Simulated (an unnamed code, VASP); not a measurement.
**Cross-check of GaSe between VASP and the unnamed code**

Aim: how closely do two programs agree when they are given the same cell, functional and k mesh?

Program: the unnamed code. Level of theory: plane waves, with VASP 6.6.1 beside it; single point at PBEsol. Results are calculated unless marked as measured.

The database entry behind the starting cell differs from later determinations by our own check (a about 0.4 % short), so it need not match the best structure at ambient conditions.

## Step 1: Starting point

It takes space group P6_3/mmc (No. 194, hexagonal). Conventional cell: a = 3.742 Å, b = 3.742 Å, c = 15.919 Å, α = 90.00°, β = 90.00°, γ = 120.00°. Nearest to Se lie 3 Ga at 2.45 Å. Nearest to Ga lie 1 Ga at 2.41 Å and 3 Se at 2.45 Å. Farther neighbours and most contacts between anions are not listed.

## Step 2: unnamed code: single point, PBEsol

The unnamed code runs on its default PAW (the set named soft_2) files.

With cell and atoms fixed, the geometry can't cause a difference; cores, projectors, grids and the points listed under the comparison can.

File input.yaml:

```yaml
crystal:
  lattice:
    - [3.742, 0.0, 0.0]
    - [-1.871, 3.240667061, 0.0]
    - [0.0, 0.0, 15.919]
  atoms:
    - { symbol: Se, position: [0.3333333333, 0.6666666667, 0.6016536705] }
    - { symbol: Se, position: [0.6666666667, 0.3333333333, 0.1016536705] }
    - { symbol: Se, position: [0.3333333333, 0.6666666667, 0.8983463295] }
    - { symbol: Se, position: [0.6666666667, 0.3333333333, 0.3983463295] }
    - { symbol: Ga, position: [0.3333333333, 0.6666666667, 0.1742655394] }
    - { symbol: Ga, position: [0.6666666667, 0.3333333333, 0.6742655394] }
    - { symbol: Ga, position: [0.3333333333, 0.6666666667, 0.3257344606] }
    - { symbol: Ga, position: [0.6666666667, 0.3333333333, 0.8257344606] }
hamiltonian:
  xc: pbesol
  pseudopotentials: { kind: paw }
kpoints:
  mp_grid: { grid: [7, 7, 2] }
scf:
  occupations: { method: gaussian, width: 0.01 }
  n_extra_bands: 6
output:
  forces: true
  stress: true
  eigenvalues: true
```

Started as:

```sh
> dft run input.yaml --threads 4 --pin off --max-ram 9216MiB --backend cpu --events-out ev --progress --plain --runs-dir out
```

Numbers of over 12 decimals in the logs are rounded to 6 here.

What it wrote:

```text
scf.n_extra_bands = 6 over 58 filled bands (N_el = 116.0): the run solves 64 bands
Engine: dft, aarch64-unknown-linux-gnu
Pseudopotentials: kind: paw
Pseudopotential: Se, paw, valence charge 16, recommended cutoff 420 eV (normal), Se.paw
Pseudopotential: Ga, paw, valence charge 13, recommended cutoff 420 eV (normal), Ga.paw
Functional definition: PBEsol
  exchange = pbesol_x
  correlation = pbesol_c
Crystal: 8 atoms, lattice volume = 193.043 Å³
Basis set: ecut = 420 eV, 3797 PW (Γ), exchange–correlation on 54×54×216 points (8 copies of the dense FFT grid, shifted against one another)
Bands: 64, of which v1, the nominal top of the filled ones, is band 58 counted from 1 (57 counted from 0)
Symmetry: 24 space group operations
Space group: P63/mmc (ITA 194), of the structure as read, at distance tolerance 5.8e-5 Å
k-points: 16 of 98
Non-local potential: Se, projectors of the file, l = 0: 2, l = 1: 2, l = 2: 3, l = 3: 1
Non-local potential: Ga, projectors of the file, l = 0: 2, l = 1: 2, l = 2: 3, l = 3: 1
PAW form: soft (Blöchl's): semilocal exchange-correlation on the pseudo side does not see the compensation charge
PAW frozen core: Se, regenerated for the run's functional, and the local potential with it (the file was generated under x = pbe(κ = 0.804, μ = 0.219515), c = pbe(β = 0.066725))
PAW frozen core: Ga, regenerated for the run's functional, and the local potential with it (the file was generated under x = pbe(κ = 0.804, μ = 0.219515), c = pbe(β = 0.066725))
PAW one-centre angular grid: Se, 590 points (default); XC on 64 Gauss nodes
PAW one-centre angular grid: Ga, 590 points (default); XC on 64 Gauss nodes
Initial density: superposition of atomic densities (neutral atoms: chi_scale 0, normalization atom), corrected by the library's trained network
Initial wavefunctions: pseudopotential atomic-orbital guess
Functional: x = pbesol(κ = 0.804, μ = 0.123457), c = pbesol(β = 0.046)
SCF iter   1: F=—  HF=-36674.071984 eV  |F-HF|=—  |Δ(HF+E_count)|=         —  Δρ=3.00e-3  dr2=2.46e-2  ethr=1.77e-3  ⟨swp⟩=6.1  Hψ=3914  notcnv=0
preconditioner: auto → Resta (q_TF=auto, 2.506 Å⁻¹)  ε∞=4.0  [insulator: Δε(μ)=0.882 eV  Ē_g=13.397 eV  σ=0.010 eV  W_gap=1.00  n_scr=66 (ndim 8)  ℏωp=23.3 eV  f_vac=0.096  D(μ)=0.00/eV (n_scr^D=0)  ε∞_Penn≈4.0]
SCF iter   2: F=—  HF=-36674.065526 eV  |F-HF|=—  |Δ(HF+E_count)|=   6.46e-3  Δρ=1.24e-3  dr2=3.35e-3  ethr=2.12e-5  ⟨swp⟩=2.0  Hψ=1887  notcnv=0  defer=31
SCF iter   3: F=—  HF=-36674.065448 eV  |F-HF|=—  |Δ(HF+E_count)|=   7.76e-5  Δρ=5.93e-4  dr2=7.91e-4  ethr=2.88e-6  ⟨swp⟩=2.1  Hψ=1267  notcnv=0  defer=31
SCF iter   4: F=—  HF=-36674.065560 eV  |F-HF|=—  |Δ(HF+E_count)|=   1.11e-4  Δρ=2.27e-4  dr2=1.12e-4  ethr=6.82e-7  ⟨swp⟩=2.0  Hψ=1657  notcnv=0  defer=31
SCF iter   5: F=—  HF=-36674.065539 eV  |F-HF|=—  |Δ(HF+E_count)|=   2.05e-5  Δρ=7.81e-5  dr2=1.25e-5  ethr=9.68e-8  ⟨swp⟩=2.0  Hψ=1601  notcnv=0  defer=31
SCF iter   6: F=—  HF=-36674.065592 eV  |F-HF|=—  |Δ(HF+E_count)|=   5.31e-5  Δρ=1.67e-5  dr2=7.18e-7  ethr=1.08e-8  ⟨swp⟩=2.0  Hψ=1874  notcnv=0  defer=31
SCF iter   7: F=-36674.065593 eV  HF=-36674.065593 eV  |F-HF|=1.64e-7  |Δ(HF+E_count)|=   3.74e-7  Δρ=6.81e-6  dr2=9.51e-8  ethr=8.62e-11  ⟨swp⟩=8.9  Hψ=4820  notcnv=0
SCF 1 converged in 7 iterations: F = -36674.065593 eV  dr2 = 9.51e-8
  greatest PAW one-centre occupation: 1.000 electrons in one spin orbital (limit 2), on the Se atom at site 2 (counted from 0), in its partial waves of l = 2
SCF converged after 7 iterations
Free energy (F): -36674.065593 eV
Harris-Foulkes:  -36674.065593 eV  (|F-HF|=1.64e-7)
Internal energy: -36674.065593 eV  (E = F + TS)
E sigma→0 (E₀):  -36674.065593 eV
Fermi energy:    7.908094 eV
--- Per-component energies (eV) ---
  E_band       = -1861.297661
  E_kinetic    = 938.178038
  E_local      = -18831.361109  (includes V_loc(G=0)·N_el)
  E_nonlocal   = -668.054713
  E_hartree    = 9047.824609
  E_xc         = -687.876415
  E_vxc        = -625.242656  (∫ρ·V_xc dr)
  E_paw        = -15267.414426  (= ΣΔE_a)
  E_vpaw       = -770.471177  (= ΣTr[D̂ρ^β])
  E_aug_tail   = -0.002814  (compensation charges beyond the density's cutoff)
  E_ewald      = -11212.844476
  E_core_change = 7.485713  (= ΣΔE_core)
  E_smearing   = -0.000000  (= −TS)
  E_closure    = -0.000000  (closes the sum)
  Σ components = -36674.065593   (vs F -36674.065593, Δ=0.00e0)
--- Forces (eV/Å), atoms counted from 1 ---
  atom   1  Se     0.00000000    -0.00000000    -0.12402574
  atom   2  Se     0.00000000    -0.00000000    -0.12402574
  atom   3  Se     0.00000000    -0.00000000     0.12402574
  atom   4  Se    -0.00000000    -0.00000000     0.12402574
  atom   5  Ga     0.00000000     0.00000000     0.00432148
  atom   6  Ga     0.00000000     0.00000000     0.00432148
  atom   7  Ga    -0.00000000    -0.00000000    -0.00432148
  atom   8  Ga    -0.00000000     0.00000000    -0.00432148
  max |Σ_I F_I| component: 1.62e-17 eV/Å
--- Stress (GPa, compression-positive) ---
        0.686163      -0.000000       0.000000
        0.000000       0.686163       0.000000
        0.000000       0.000000       1.460840
  P = ⅓ Tr σ = 0.9444 GPa (9.444 kbar)
--- Band table (eV; the first three rows and the last of 16) ---
  k-point 0: bands = [... 54 lower, 6.0877, 6.2151, 6.2151, 7.4631, 8.3531, 9.2879, 9.5234, 9.6674, ... 2 higher]
  k-point 1: bands = [... 54 lower, 6.1751, 6.1751, 6.5597, 6.5597, 8.9788, 8.9788, 9.5815, 9.5815, ... 2 higher]
  k-point 2: bands = [... 54 lower, 5.7767, 5.9351, 6.2167, 7.2465, 9.5388, 9.9896, 9.9931, 10.2549, ... 2 higher]
  k-point 15: bands = [... 54 lower, 5.0181, 5.0181, 5.4118, 5.4118, 9.2403, 9.2403, 10.0137, 10.0137, ... 2 higher]
```

It took 2.8 s on 4 threads of Arm Neoverse V1, shared host; peak memory 0.69 GiB; 10 s of CPU time.

The run ends at a pressure of 0.94 GPa, with forces up to 0.12 eV/Å.

## Step 3: VASP: single point, PBEsol

The same cell, functional, mesh and smearing now go to VASP, with its own data sets and cutoff.

Lines of VASP's logs that name or quote its potential files are left out.

File INCAR:

```
SYSTEM = GaSe
PREC = Accurate
ENCUT = 400
EDIFF = 1E-07
NELM = 100
ISMEAR = 0
SIGMA = 0.01
LREAL = .FALSE.
ALGO = Normal
GGA = PS
NBANDS = 47
LORBIT = 11
LWAVE = .FALSE.
LCHARG = .FALSE.
KPAR = 2
```

File POSCAR:

```
GaSe
1.0
    3.7420000000      0.0000000000      0.0000000000
   -1.8710000000      3.2406670610      0.0000000000
    0.0000000000      0.0000000000     15.9190000000
Se Ga
4 4
Direct
    0.3333333333      0.6666666667      0.6016536705
    0.6666666667      0.3333333333      0.1016536705
    0.3333333333      0.6666666667      0.8983463295
    0.6666666667      0.3333333333      0.3983463295
    0.3333333333      0.6666666667      0.1742655394
    0.6666666667      0.3333333333      0.6742655394
    0.3333333333      0.6666666667      0.3257344606
    0.6666666667      0.3333333333      0.8257344606
```

File KPOINTS:

```
Automatic mesh
0
Gamma
7 7 2
0 0 0
```

Potentials, in the order of the species: Se and Ga_d (PBE family, release 64).

Started as:

```sh
> mpirun -np 2 vasp_std
```

What it wrote:

```text
[banner, memory and clock lines left out]
running    2 mpi-ranks, on    1 nodes
 distrk:  each k-point on    1 cores,    2 groups
 distr:  one band on    1 cores,    1 groups

 POSCAR found type information on POSCAR SeGa
 POSCAR found :  2 types and       8 ions
|                                                                             |
|               ----> ADVICE to this user running VASP <----                  |
|                                                                             |
|     You enforced a specific xc type in the INCAR file but a different       |
|     [... a line on the potential file left out ...]
|     I HOPE YOU KNOW WHAT YOU ARE DOING!                                     |
|                                                                             |

 LDA part: xc-table for (Slater+PW92), standard interpolation
 POSCAR, INCAR and KPOINTS ok, starting setup
 FFT: planning ... GRIDC
 FFT: planning ... GRID_SOFT
 FFT: planning ... GRID
 WAVECAR not read
 entering main loop
       N       E                     dE             d eps       ncg     rms          rms(c)
DAV:   1     0.660703128992E+03    0.66070E+03   -0.30038E+04  1613   0.194E+03
DAV:   2     0.768399335769E+02   -0.58386E+03   -0.56156E+03  1628   0.545E+02
DAV:   3    -0.267061580623E+02   -0.10355E+03   -0.99873E+02  1781   0.163E+02
DAV:   4    -0.336521938130E+02   -0.69460E+01   -0.68924E+01  1860   0.451E+01
DAV:   5    -0.338342681076E+02   -0.18207E+00   -0.18160E+00  1807   0.717E+00    0.778E+00
DAV:   6    -0.333299114428E+02    0.50436E+00   -0.75511E-01  2195   0.140E+01    0.460E+00
DAV:   7    -0.332131503214E+02    0.11676E+00   -0.62918E-01  1841   0.445E+00    0.622E-01
DAV:   8    -0.332154492309E+02   -0.22989E-02   -0.10497E-01  1701   0.318E+00    0.421E-01
DAV:   9    -0.332160376927E+02   -0.58846E-03   -0.10373E-02  1947   0.834E-01    0.124E-01
DAV:  10    -0.332159591867E+02    0.78506E-04   -0.19302E-03  1943   0.253E-01    0.583E-02
DAV:  11    -0.332160781905E+02   -0.11900E-03   -0.42442E-04  1840   0.957E-02    0.270E-02
DAV:  12    -0.332160880439E+02   -0.98534E-05   -0.56278E-05  1789   0.630E-02    0.212E-02
DAV:  13    -0.332160929105E+02   -0.48666E-05   -0.14852E-05  1780   0.248E-02    0.322E-03
DAV:  14    -0.332160925136E+02    0.39693E-06   -0.34297E-06  1924   0.213E-02    0.216E-03
DAV:  15    -0.332160926746E+02   -0.16102E-06   -0.53206E-07  1601   0.482E-03    0.679E-04
DAV:  16    -0.332160926562E+02    0.18417E-07   -0.11443E-07  1179   0.283E-03
   1 F= -.33216093E+02 E0= -.33216093E+02  d E =-.419751E-36
```

From OUTCAR (step 3):

```text
ion  position               nearest neighbor table
   1  0.333  0.667  0.602-   6 2.45   6 2.45   6 2.45
   2  0.667  0.333  0.102-   5 2.45   5 2.45   5 2.45
   3  0.333  0.667  0.898-   8 2.45   8 2.45   8 2.45
   4  0.667  0.333  0.398-   7 2.45   7 2.45   7 2.45
   5  0.333  0.667  0.174-   7 2.41   2 2.45   2 2.45   2 2.45
   6  0.667  0.333  0.674-   8 2.41   1 2.45   1 2.45   1 2.45
   7  0.333  0.667  0.326-   5 2.41   4 2.45   4 2.45   4 2.45
   8  0.667  0.333  0.826-   6 2.41   3 2.45   3 2.45   3 2.45

  LATTYP: Found a hexagonal cell.
 ALAT       =     3.7420000000
 C/A-ratio  =     4.2541421700

 Subroutine GETGRP returns: Found 24 space group operations
 (whereof 12 operations were pure point group operations)

The static configuration has the point symmetry D_3d.
 The point group associated with its full space group is D_6h.

 Found     16 irreducible k-points:

   k-points           NKPTS =     16   k-points in BZ     NKDIM =     16   number of bands    NBANDS=     47

   dimension x,y,z NGX =    24 NGY =   24 NGZ =  108
   dimension x,y,z NGXF=    48 NGYF=   48 NGZF=  216

   ENCUT  =  400.0 eV  29.40 Ry    5.42 a.u.   6.10  6.10 25.96*2*pi/ulx,y,z

   NELECT =      76.0000    total number of electrons

 k-points in reciprocal lattice and weights: Automatic mesh
   0.00000000  0.00000000  0.00000000       0.010
   0.14285714  0.00000000  0.00000000       0.061
   0.28571429 -0.00000000  0.00000000       0.061
   0.42857143  0.00000000  0.00000000       0.061
   0.14285714  0.14285714  0.00000000       0.061
   0.28571429  0.14285714  0.00000000       0.122
   0.42857143  0.14285714  0.00000000       0.061
   0.28571429  0.28571429  0.00000000       0.061
   0.00000000  0.00000000  0.50000000       0.010
[...]
0.42857143  0.14285714  0.50000000       0.061
   0.28571429  0.28571429  0.50000000       0.061

 average (electrostatic) potential at core
       1 -54.8719       2 -54.8719       3 -54.8719       4 -54.8719       5 -66.8194
       6 -66.8194       7 -66.8194       8 -66.8194

 E-fermi :   3.5561

 k-point     1 :       0.0000    0.0000    0.0000
  band No.  band energies     occupation
    ...
     34       2.0855      2.00000
     35       2.0855      2.00000
     36       2.2127      2.00000
     37       2.2127      2.00000
     38       3.4700      2.00000
     39       4.3469      0.00000
     40       5.2756      0.00000
     41       5.5106      0.00000
     42       5.6581      0.00000
     43       7.3225      0.00000
    ...

 k-point     2 :       0.1429    0.0000    0.0000
  band No.  band energies     occupation
    ...
     34       1.7460      2.00000
     35       1.7736      2.00000
     36       1.9318      2.00000
     37       2.2192      2.00000
     38       3.2540      2.00000
     39       5.5356      0.00000
     40       5.9832      0.00000
     41       5.9855      0.00000
     42       6.2474      0.00000
     43       7.1172      0.00000
    ...

 k-point     3 :       0.2857   -0.0000    0.0000
  band No.  band energies     occupation
    ...
     34       1.1498      2.00000
     35       1.2109      2.00000
     36       1.3983      2.00000
     37       2.2172      2.00000
     38       2.4060      2.00000
     39       4.9157      0.00000
     40       5.4591      0.00000
     41       5.5231      0.00000
     42       5.7291      0.00000
     43       7.4724      0.00000
    ...

  Total        0.7242584      0.7242584      1.5744693      0.0000000     -0.0000000     -0.0000000
  in kB        6.0110472      6.0110472     13.0674485      0.0000000     -0.0000000     -0.0000000
  external PRESSURE =       8.3631809 kB  Pullay stress =       0.0000000 kB

  energy-cutoff  :      400.00
  volume of cell :      193.04
      direct lattice vectors                 reciprocal lattice vectors
     3.742000000  0.000000000  0.000000000     0.267236772  0.154289222  0.000000000
    -1.871000000  3.240667061  0.000000000     0.000000000  0.308578444  0.000000000
     0.000000000  0.000000000 15.919000000     0.000000000  0.000000000  0.062818016

 POSITION                                       TOTAL-FORCE (eV/Angst)
 -----------------------------------------------------------------------------------
     -0.00000      2.16044      9.57772        -0.000000     -0.000000     -0.145320
      1.87100      1.08022      1.61822        -0.000000     -0.000000     -0.145320
     -0.00000      2.16044     14.30078        -0.000000     -0.000000      0.145320
      1.87100      1.08022      6.34128        -0.000000     -0.000000      0.145320
     -0.00000      2.16044      2.77413        -0.000000     -0.000000      0.035909
      1.87100      1.08022     10.73363         0.000000      0.000000      0.035909
     -0.00000      2.16044      5.18537        -0.000000     -0.000000     -0.035909
      1.87100      1.08022     13.14487         0.000000      0.000000     -0.035909
 -----------------------------------------------------------------------------------
    total drift:                               -0.000000      0.000000      0.000000

  FREE ENERGIE OF THE ION-ELECTRON SYSTEM (eV)
  ---------------------------------------------------
  free  energy   TOTEN  =       -33.2160926562 eV

  energy  without entropy=      -33.2160926562  energy(sigma->0) =      -33.21609266

 total charge
# of ion       s       p       d       tot
------------------------------------------
    1        1.470   2.355   0.032   3.858
    2        1.470   2.355   0.032   3.858
    3        1.470   2.355   0.032   3.858
    4        1.470   2.355   0.032   3.858
    5        0.899   0.768   9.998  11.664
    6        0.899   0.768   9.998  11.664
    7        0.899   0.768   9.998  11.664
    8        0.899   0.768   9.998  11.664
--------------------------------------------------
tot          9.474  12.492  40.121  62.087

[... 3 further parts left out ...]
```

The run ends at a pressure of 0.84 GPa, with forces up to 0.15 eV/Å.

## Step 4: Side by side

Known differences besides the potentials themselves: the data sets hold 116 valence electrons in the unnamed code (default PAW (the set named soft_2) files) and 76 in VASP; the cutoff is 420 eV in the unnamed code and 400 eV in VASP; the unnamed code makes its cores anew for this functional, VASP keeps those of its PBE data sets; VASP leaves aspherical gradient terms in its spheres out (LASPH is not set), the unnamed code keeps them. Total energies have different zeros and are not compared.

Both answers:

```tsv
quantity	unnamed code	VASP	difference
pressure (GPa)	0.94	0.84	+0.11
gap on the k mesh (eV)	0.890	0.877	+0.013
```

Forces (eV/Å; atoms numbered as in POSCAR):

```tsv
atom	unnamed code x, y, z	VASP x, y, z
Se1	0.000, 0.000, -0.124	0.000, 0.000, -0.145
Se2	0.000, 0.000, -0.124	0.000, 0.000, -0.145
Se3	0.000, 0.000, 0.124	0.000, 0.000, 0.145
Se4	0.000, 0.000, 0.124	0.000, 0.000, 0.145
Ga5	0.000, 0.000, 0.004	0.000, 0.000, 0.036
Ga6	0.000, 0.000, 0.004	0.000, 0.000, 0.036
Ga7	0.000, 0.000, -0.004	0.000, 0.000, -0.036
Ga8	0.000, 0.000, -0.004	0.000, 0.000, -0.036
```

The forces differ by 16 meV/Å r.m.s., which is 25.4 % of the r.m.s. force of 0.06 eV/Å (both taken over all components). A gap on the mesh is an upper bound, since the band edges may lie between its points. The unnamed code's pressure holds a Pulay correction of 0.03 GPa; VASP's holds none.

## Step 5: Other set-ups

Further runs change the set-up of one program: the unnamed code's method, potentials or start, or VASP's data sets, cutoff or form of LDA. The table gives the unnamed code less VASP for each quantity, since a change that brings one quantity closer may part another.

```tsv
run	r.m.s. force difference (meV/Å)	pressure (GPa)	gap on the k mesh (eV)
as above	16	0.11	0.013
cores kept as stored	14	0.12	0.013
The unnamed code's larger PAW set (cutoff 1300 eV)	16	0.12	0.020
norm-conserving potentials (cutoff 1170 eV)	20	0.22	0.010
```

Wall times of the further runs, in the table's order: the unnamed code 3 s, the unnamed code 32 s and the unnamed code 14 s, on 4 threads of Arm Neoverse V1, shared host.

## Step 6: What came out

| Quantity | Value |
| --- | --- |
| r.m.s. force difference (single point, PBEsol) | 16 meV/Å |

What this shows: The r.m.s. force difference is 16 meV/Å (single point, PBEsol), beyond the 12 meV/Å picked in this series as the mark of a large difference. Single point, PBEsol, the unnamed code's larger PAW set (cutoff 1300 eV): the difference in gap on the k mesh goes from 0.013 to 0.020 eV. Single point, PBEsol, norm-conserving potentials (cutoff 1170 eV): the difference in pressure goes from 0.11 to 0.22 GPa. 2 further runs of this series are not shown here. How closely two codes agree says nothing of how well the functional describes the real material.

[Lines on the potential files, build, host, timing and source positions are cut from VASP's logs without a mark.]

[Logs are printed without paths, hosts, clocks, repeated set-up lines and the standing remarks that a program may print on its own settings, such as how far it seeks lower states.]

[Hosts, paths, dates, database ids (printed as entryN), source tags and the programs' standing remarks are cut or masked in the printed files.]
